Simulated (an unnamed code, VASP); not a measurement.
# Cross-check of Al2O3 (partly crystallised Al2O3 at 2000 K) between VASP and the unnamed code

Wanted: the spread between two codes on one cell, functional and k mesh. Of the first pair: The structure shown is the start of the unnamed-code relaxation below; VASP solves that cell, so the two are compared at the walk's first step.

Method: plane waves, with VASP 6.6.1 beside it; RPBE, in the unnamed code.

### 1. Set-up

The cell holds 150 atoms: 60 Al and 90 O. Cell: a = 11.325 Å, b = 11.325 Å, c = 11.325 Å, α = 90.0°, β = 90.0°, γ = 90.0°. As first built, before any earlier steps moved the atoms or strained the cell (in the runner's words): 150 atoms (60 Al, 90 O) placed at random at 3 g/cm^3, melted at 5000 K for 10 ps at fixed volume with the Morse and Coulomb pair potential with partial charges (Pedone, Malavasi, Menziani, Cormack and Segre, J. Phys. Chem. B 110, 11780 (2006)). Snapshot at the end of a hold of 10 ps at 2000 K and zero pressure.

### 2. The unnamed code: relaxation, RPBE

The unnamed code runs on its PAW soft_1 files.

The two programs are compared at the cell with which this relaxation starts, whose forces are those of its first step.

Input file input.yaml:

```yaml
crystal:
  lattice:
    - [11.32468, 0.0, 0.0]
    - [0.0, 11.32468, 0.0]
    - [0.0, 0.0, 11.32468]
  atoms:
    - { symbol: Al, position: [0.33603, 0.95046, 0.7202] }
    - { symbol: Al, position: [0.30046, 0.99129, 0.15804] }
    - { symbol: Al, position: [0.26788, 0.66269, 0.40821] }
    - { symbol: Al, position: [0.77898, 0.93524, 0.76681] }
    - { symbol: Al, position: [0.80551, 0.94629, 0.23224] }
    - { symbol: Al, position: [0.2029, 0.42629, 0.21842] }
    - { symbol: Al, position: [0.58659, 0.30318, 0.69864] }
    - { symbol: Al, position: [0.84143, 0.19745, 0.80919] }
    - { symbol: Al, position: [0.37103, 0.23496, 0.57866] }
    - { symbol: Al, position: [0.14821, 0.80471, 0.2333] }
    - { symbol: Al, position: [0.50809, 0.75414, 0.38345] }
    - { symbol: Al, position: [0.95378, 0.75993, 0.85562] }
    - { symbol: Al, position: [0.43731, 0.77691, 0.61386] }
    - { symbol: Al, position: [0.57012, 0.03977, 0.35267] }
    - { symbol: Al, position: [0.0651, 0.2478, 0.17462] }
    - { symbol: Al, position: [0.32614, 0.58439, 0.95904] }
    - { symbol: Al, position: [0.062, 0.76825, 0.58265] }
    - { symbol: Al, position: [0.72799, 0.7973, 0.00102] }
    - { symbol: Al, position: [0.27038, 0.62541, 0.66906] }
    - { symbol: Al, position: [0.69472, 0.49285, 0.2554] }
    - { symbol: Al, position: [0.43652, 0.47664, 0.52298] }
    - { symbol: Al, position: [0.6679, 0.76908, 0.63306] }
    - { symbol: Al, position: [0.32289, 0.24644, 0.05874] }
    - { symbol: Al, position: [0.74468, 0.71073, 0.25194] }
    - { symbol: Al, position: [0.83823, 0.19362, 0.57906] }
    - { symbol: Al, position: [0.34467, 0.3843, 0.80407] }
    - { symbol: Al, position: [0.18903, 0.8241, 0.94471] }
    - { symbol: Al, position: [0.96821, 0.46684, 0.3088] }
    - { symbol: Al, position: [0.07922, 0.28641, 0.67738] }
    - { symbol: Al, position: [0.46036, 0.51694, 0.26681] }
[... 114 atom lines left out ...]
    - { symbol: O, position: [0.9413, 0.67945, 0.52676] }
    - { symbol: O, position: [0.11983, 0.69181, 0.86834] }
    - { symbol: O, position: [0.39557, 0.36936, 0.19929] }
    - { symbol: O, position: [0.8431, 0.46161, 0.54547] }
    - { symbol: O, position: [0.68926, 0.6163, 0.65541] }
    - { symbol: O, position: [0.06888, 0.47153, 0.43988] }
kpoints:
  mp_grid: { grid: [1, 1, 1] }
hamiltonian:
  xc: rpbe
  pseudopotentials: { kind: paw, paw: { folder: soft_1 } }
scf:
  occupations: { method: fermi_dirac, width: 0.172 }
output:
  forces: true
relax:
  f_tol: 0.05
  max_steps: 150
  cell: {}
```

Run with:

```console
> dft run input.yaml --threads 4 --pin off --max-ram 8192MiB --backend cpu --events-out ev --progress --plain --runs-dir out
```

Numbers of over 12 decimals in the logs are rounded to 6 here.

What it wrote:

```text
band count auto-derived: 523 (N_el = 720.0; filled up to band 360; 510 by the electrons, moments and atoms)
Engine: dft, aarch64-unknown-linux-gnu
Pseudopotentials: kind: paw
Pseudopotential: Al, paw, valence charge 3, recommended cutoff 420 eV (normal), soft_1/Al.paw
Pseudopotential: O, paw, valence charge 6, recommended cutoff 420 eV (normal), soft_1/O.paw
Functional definition: RPBE
  parameter kappa = 0.804
  parameter beta = 0.066725
  exchange = rpbe_x(kappa = kappa, mu = beta*pi^2/3)
  correlation = pbe_c(beta = beta)
Crystal: 150 atoms, lattice volume = 1452.372 Å³
Basis set: ecut = 420 eV, 28425 PW (Γ), exchange–correlation on 160×160×160 points (8 copies of the dense FFT grid, shifted against one another)
Bands: 523, of which v1, the nominal top of the filled ones, is band 360 counted from 1 (359 counted from 0)
Symmetry: 1 space group operations
Space group: P1 (ITA 1), of the structure as read, at distance tolerance 1.1e-4 Å
k-points: 1
Non-local potential: Al, projectors of the file, l = 0: 2, l = 1: 2, l = 2: 1
Non-local potential: O, projectors of the file, l = 0: 2, l = 1: 2, l = 2: 1
PAW form: soft (Blöchl's): semilocal exchange-correlation on the pseudo side does not see the compensation charge
PAW frozen core: Al, regenerated for the run's functional, and the local potential with it (the file was generated under x = pbe(κ = 0.804, μ = 0.219515), c = pbe(β = 0.066725))
PAW frozen core: O, regenerated for the run's functional, and the local potential with it (the file was generated under x = pbe(κ = 0.804, μ = 0.219515), c = pbe(β = 0.066725))
PAW one-centre angular grid: Al, 110 points (default); XC on 64 Gauss nodes
PAW one-centre angular grid: O, 110 points (default); XC on 64 Gauss nodes
Initial density: superposition of atomic densities (chi_scale 0.1, normalization cell, long waves kept (reshape's long-wave potential 0.12 eV rms))
Initial wavefunctions: pseudopotential atomic-orbital guess
Functional: x = rpbe, c = pbe(β = 0.066725)
SCF iter   1: F=—  HF=-83872.386759 eV  |F-HF|=—  |Δ(HF+E_count)|=         —  Δρ=1.40e-1  dr2=2.88e2  ethr=3.10e-3  ⟨swp⟩=5.0  Hψ=2106  notcnv=0  defer=91
preconditioner: auto → Resta (q_TF=auto, 2.427 Å⁻¹)  ε∞=3.3  [insulator: Δε(μ)=3.871 eV  Ē_g=17.400 eV  σ=0.172 eV  W_gap=1.00  n_scr=364 (ndim 8)  ℏωp=26.1 eV  f_vac=0.000  D(μ)=0.00/eV (n_scr^D=0)  ε∞_Penn≈3.3]
SCF iter   2: F=—  HF=-83805.256597 eV  |F-HF|=—  |Δ(HF+E_count)|=    6.71e1  Δρ=5.11e-2  dr2=4.37e1  ethr=3.10e-3  ⟨swp⟩=3.0  Hψ=1002  notcnv=0  defer=143
SCF iter   3: F=—  HF=-83795.699022 eV  |F-HF|=—  |Δ(HF+E_count)|=    9.56e0  Δρ=1.61e-2  dr2=3.00e0  ethr=3.10e-3  ⟨swp⟩=4.0  Hψ=996  notcnv=0  defer=136
SCF iter   4: F=—  HF=-83795.849579 eV  |F-HF|=—  |Δ(HF+E_count)|=   1.51e-1  Δρ=1.79e-3  dr2=5.02e-2  ethr=4.17e-4  ⟨swp⟩=3.0  Hψ=774  notcnv=0  defer=136
SCF iter   5: F=—  HF=-83795.903499 eV  |F-HF|=—  |Δ(HF+E_count)|=   5.39e-2  Δρ=6.05e-4  dr2=5.15e-3  ethr=6.97e-6  ⟨swp⟩=2.0  Hψ=740  notcnv=0  defer=136
SCF iter   6: F=—  HF=-83795.908883 eV  |F-HF|=—  |Δ(HF+E_count)|=   5.38e-3  Δρ=1.86e-4  dr2=6.14e-4  ethr=7.15e-7  ⟨swp⟩=2.0  Hψ=743  notcnv=0  defer=136
SCF iter   7: F=—  HF=-83795.909626 eV  |F-HF|=—  |Δ(HF+E_count)|=   7.43e-4  Δρ=4.67e-5  dr2=3.98e-5  ethr=8.52e-8  ⟨swp⟩=3.0  Hψ=735  notcnv=0  defer=136
SCF iter   8: F=—  HF=-83795.907559 eV  |F-HF|=—  |Δ(HF+E_count)|=   2.07e-3  Δρ=2.01e-5  dr2=5.17e-6  ethr=5.52e-9  ⟨swp⟩=3.0  Hψ=885  notcnv=0  defer=136
SCF iter   9: F=—  HF=-83795.907564 eV  |F-HF|=—  |Δ(HF+E_count)|=   5.54e-6  Δρ=6.42e-6  dr2=6.23e-7  ethr=7.18e-10  ⟨swp⟩=3.0  Hψ=743  notcnv=0  defer=136
SCF iter  10: F=-83795.907565 eV  HF=-83795.907565 eV  |F-HF|=4.28e-8  |Δ(HF+E_count)|=   7.97e-7  Δρ=1.79e-6  dr2=4.26e-8  ethr=1.39e-11  ⟨swp⟩=4.0  Hψ=1517  notcnv=0
SCF 1 converged in 10 iterations: F = -83795.907565 eV  dr2 = 4.26e-8
  greatest PAW one-centre occupation: 0.875 electrons in one spin orbital (limit 2), on the O atom at site 115 (counted from 0), in its partial waves of l = 0
relax step   1: F+E_penalty+E_count = -83795.90756496 eV  Δ(F+E_penalty+E_count) = +0.000e0 eV  max|allowed force component| = 1.063e1 eV/Å  Δτ_max = 0.0000 Å  P = +17.655 GPa  Ω = 1452.372 Å³  (10 SCF iters, dr2 threshold 1.00e-7 eV, accepted)
Crystal: 150 atoms, lattice volume = 1487.604 Å³
Basis set: ecut = 420 eV, 29019 PW (Γ), exchange–correlation on 160×160×160 points (8 copies of the dense FFT grid, shifted against one another)
Initial density: handed on by an earlier stage of this run
Initial wavefunctions: those handed on with the density
iter 1 solved again at ethr=4.32e-4 eV; its pass at ethr=3.10e-3 eV (dr2=3.11e0 eV) is discarded
SCF iter   1: F=—  HF=-83822.652727 eV  |F-HF|=—  |Δ(HF+E_count)|=         —  Δρ=1.50e-2  dr2=3.11e0  ethr=4.32e-4  ⟨swp⟩=5.0  Hψ=2518  notcnv=0
[...]
- { symbol: Al, position: [0.469595, 0.783897, 0.874187] }
    - { symbol: Al, position: [0.092927, 0.583230, 0.031872] }
    - { symbol: Al, position: [0.064604, -0.00516548, 0.327652] }
    - { symbol: Al, position: [0.572999, 0.293847, 0.178907] }
    - { symbol: Al, position: [0.595248, 0.582893, 0.033685] }
    - { symbol: Al, position: [0.324235, 0.958731, 0.466647] }
    - { symbol: Al, position: [0.564037, 0.314707, 0.932191] }
    - { symbol: Al, position: [0.821079, 0.337512, 0.067923] }
    - { symbol: Al, position: [0.060875, 0.310281, 0.937668] }
    - { symbol: Al, position: [0.574199, 0.273638, 0.440997] }
    - { symbol: Al, position: [0.968230, 0.483543, 0.547623] }
    - { symbol: Al, position: [0.838528, 0.582080, 0.904015] }
    - { symbol: Al, position: [0.999007, 0.732156, 0.391672] }
    - { symbol: Al, position: [0.706562, 0.519512, 0.534463] }
    - { symbol: Al, position: [0.214342, 0.422932, 0.434855] }
    - { symbol: Al, position: [0.828285, 0.200130, 0.311784] }
    - { symbol: Al, position: [0.494711, 0.059644, 0.944781] }
    - { symbol: O, position: [0.449369, 0.945685, 0.362091] }
    - { symbol: O, position: [0.809047, 0.838290, 0.869850] }
    - { symbol: O, position: [0.447173, 0.594808, 0.648364] }
    - { symbol: O, position: [0.330278, 0.123238, 0.454585] }
    - { symbol: O, position: [0.536344, 0.189464, 0.062135] }
    - { symbol: O, position: [0.861872, 0.038375, 0.099516] }
    - { symbol: O, position: [0.072447, 0.462090, 0.166486] }
    - { symbol: O, position: [0.689016, 0.607076, 0.901708] }
    - { symbol: O, position: [0.247580, 0.537071, 0.053023] }
    - { symbol: O, position: [0.193380, 0.284749, 0.813801] }
    - { symbol: O, position: [0.837005, 0.421915, 0.221503] }
    - { symbol: O, position: [0.563998, 0.752244, 0.750521] }
    - { symbol: O, position: [0.192820, 0.293173, 0.313291] }
    - { symbol: O, position: [0.544214, 0.173635, 0.820134] }
    - { symbol: O, position: [0.216128, 0.935050, 0.586586] }
    - { symbol: O, position: [0.191681, 0.293077, 0.547219] }
    - { symbol: O, position: [0.972296, 0.262542, 0.312644] }
    - { symbol: O, position: [0.791995, 0.835558, 0.363073] }
    - { symbol: O, position: [0.530968, 0.181538, 0.585200] }
    - { symbol: O, position: [0.459890, 0.948558, 0.837053] }
    - { symbol: O, position: [0.742511, 0.231961, 0.958201] }
    - { symbol: O, position: [0.967661, 0.267379, 0.067081] }
    - { symbol: O, position: [0.926641, 0.663093, 1.010071] }
    - { symbol: O, position: [0.525842, 0.185893, 0.309982] }
[...]
- { symbol: O, position: [0.572041, 0.775935, 0.261313] }
    - { symbol: O, position: [0.740650, 0.246521, 0.696041] }
    - { symbol: O, position: [0.950580, 0.644287, 0.521945] }
    - { symbol: O, position: [0.120054, 0.708177, 0.904584] }
    - { symbol: O, position: [0.388770, 0.352283, 0.190147] }
    - { symbol: O, position: [0.828634, 0.425722, 0.540777] }
    - { symbol: O, position: [0.693163, 0.608397, 0.655460] }
    - { symbol: O, position: [0.053009, 0.450989, 0.416195] }
```

Run time: 6.8 min. Hardware: 4 threads of Arm Neoverse V2, shared host; peak memory 2.2 GiB.

### 3. VASP: single point, RPBE, start cell, pair 1

The same cell, functional, mesh and smearing now go to VASP, with its own data sets.

Lines of VASP's logs that name or quote its potential files are left out.

Input file INCAR:

```
SYSTEM = Al2O3
PREC = Accurate
ENCUT = 520
EDIFF = 1E-06
NELM = 120
ISMEAR = -1
SIGMA = 0.172
LREAL = Auto
ALGO = Normal
GGA = RP
NBANDS = 465
LORBIT = 11
LWAVE = .FALSE.
LCHARG = .FALSE.
ISIF = 2
LASPH = .TRUE.
GGA_COMPAT = .FALSE.
EFERMI = MIDGAP
```

Input file POSCAR:

```
Al2O3
1.0
   11.3246800000      0.0000000000      0.0000000000
    0.0000000000     11.3246800000      0.0000000000
    0.0000000000      0.0000000000     11.3246800000
Al O
60 90
Direct
    0.3360271549      0.9504639425      0.7201969504
    0.3004588209      0.9912862880      0.1580442008
    0.2678839490      0.6626942218      0.4082057948
    0.7789800683      0.9352405543      0.7668119541
    0.8055062041      0.9462872240      0.2322361427
    0.2029019805      0.4262901910      0.2184167676
    0.5865861110      0.3031785446      0.6986422574
    0.8414277490      0.1974537029      0.8091884274
    0.3710303514      0.2349558663      0.5786565272
    0.1482072783      0.8047114797      0.2332957752
    0.5080938269      0.7541405143      0.3834457133
    0.9537841246      0.7599331725      0.8556179954
    0.4373103699      0.7769137848      0.6138628200
    0.5701176545      0.0397715432      0.3526722168
    0.0650967621      0.2478039115      0.1746186206
    0.3261372507      0.5843873734      0.9590381362
    0.0619973368      0.7682512883      0.5826478099
    0.7279940802      0.7973028818      0.0010243115
    0.2703829159      0.6254128152      0.6690608476
    0.6947216169      0.4928527782      0.2553979450
    0.4365156455      0.4766403996      0.5229816648
    0.6679040821      0.7690813339      0.6330598304
    0.3228877107      0.2464440496      0.0587389666
    0.7446832935      0.7107308992      0.2519364786
    0.8382311906      0.1936213650      0.5790627197
    0.3446719907      0.3843022496      0.8040668699
    0.1890296238      0.8241027561      0.9447066054
    0.9682127884      0.4668387981      0.3088034276
    0.0792163664      0.2864098588      0.6773789635
    0.4603573788      0.5169417591      0.2668066559
[... 114 atom lines left out ...]
    0.9412981206      0.6794540773      0.5267610211
    0.1198267854      0.6918076272      0.8683424167
    0.3955696761      0.3693614301      0.1992903994
    0.8430966703      0.4616112773      0.5454723665
    0.6892556787      0.6162999749      0.6554092478
    0.0688761184      0.4715276723      0.4398799789
```

Input file KPOINTS:

```
Automatic mesh
0
Gamma
1 1 1
0 0 0
```

Potentials, in the order of the species: Al and O (PBE family, release 64).

Run with:

```console
> export OMP_NUM_THREADS=3
> mpirun -np 1 vasp_gam
```

What it wrote:

```text
[banner, memory and clock lines left out]
running    1 mpi-ranks, on    1 nodes
[...]
Offloading initialized ...    1 GPUs detected
[...]
|                                                                             |
|               ----> ADVICE to this user running VASP <----                  |
|                                                                             |
|     You enforced a specific xc type in the INCAR file but a different       |
|     [... a line on the potential file left out ...]
|     I HOPE YOU KNOW WHAT YOU ARE DOING!                                     |
|                                                                             |

 LDA part: xc-table for (Slater+PW92), standard interpolation
 POSCAR, INCAR and KPOINTS ok, starting setup
[...]
entering main loop
       N       E                     dE             d eps       ncg     rms          rms(c)
DAV:   1     0.614715825775E+04    0.61472E+04   -0.43189E+05   946   0.155E+03
DAV:   2    -0.639975686546E+03   -0.67871E+04   -0.65241E+04  1131   0.371E+02
DAV:   3    -0.114023553999E+04   -0.50026E+03   -0.49632E+03  1092   0.104E+02
DAV:   4    -0.114864884901E+04   -0.84133E+01   -0.83777E+01  1092   0.149E+01
[...]
DAV:  16    -0.991939722632E+03   -0.13757E-04   -0.72839E-05  1036   0.215E-02    0.870E-03
DAV:  17    -0.991939724898E+03   -0.22661E-05   -0.27297E-05  1108   0.128E-02    0.746E-03
DAV:  18    -0.991939725678E+03   -0.77984E-06   -0.79101E-06  1028   0.522E-03
   1 F= -.99193973E+03 E0= -.99191037E+03  d E =-.587040E-01
```

Hardware: 1 × NVIDIA H100 80GB HBM3 (shared with other runs) with 1 MPI rank × 3 threads of AMD EPYC 7R13 (Zen 3), shared host.

Parts of OUTCAR (step 3):

```text
  FREE ENERGIE OF THE ION-ELECTRON SYSTEM (eV)
  ---------------------------------------------------
  free  energy   TOTEN  =      -991.9397256783 eV

  energy  without entropy=     -991.8810216963  energy(sigma->0) =     -991.91037369
```

The run ends at a pressure of 17.28 GPa, with forces up to 12 eV/Å.

(Part 1 of 2 ends here.)

[Lines on the potential files, build, host, timing and source positions are cut from VASP's logs without a mark.]

[Logs are printed without paths, hosts, clocks, repeated set-up lines and the standing remarks that a program may print on its own settings, such as how far it seeks lower states.]

[Hosts, paths, dates, database ids (printed as entryN), source tags and the programs' standing remarks are cut or masked in the printed files.]

[VASP runs that did not converge can be left out without a line of their own.]
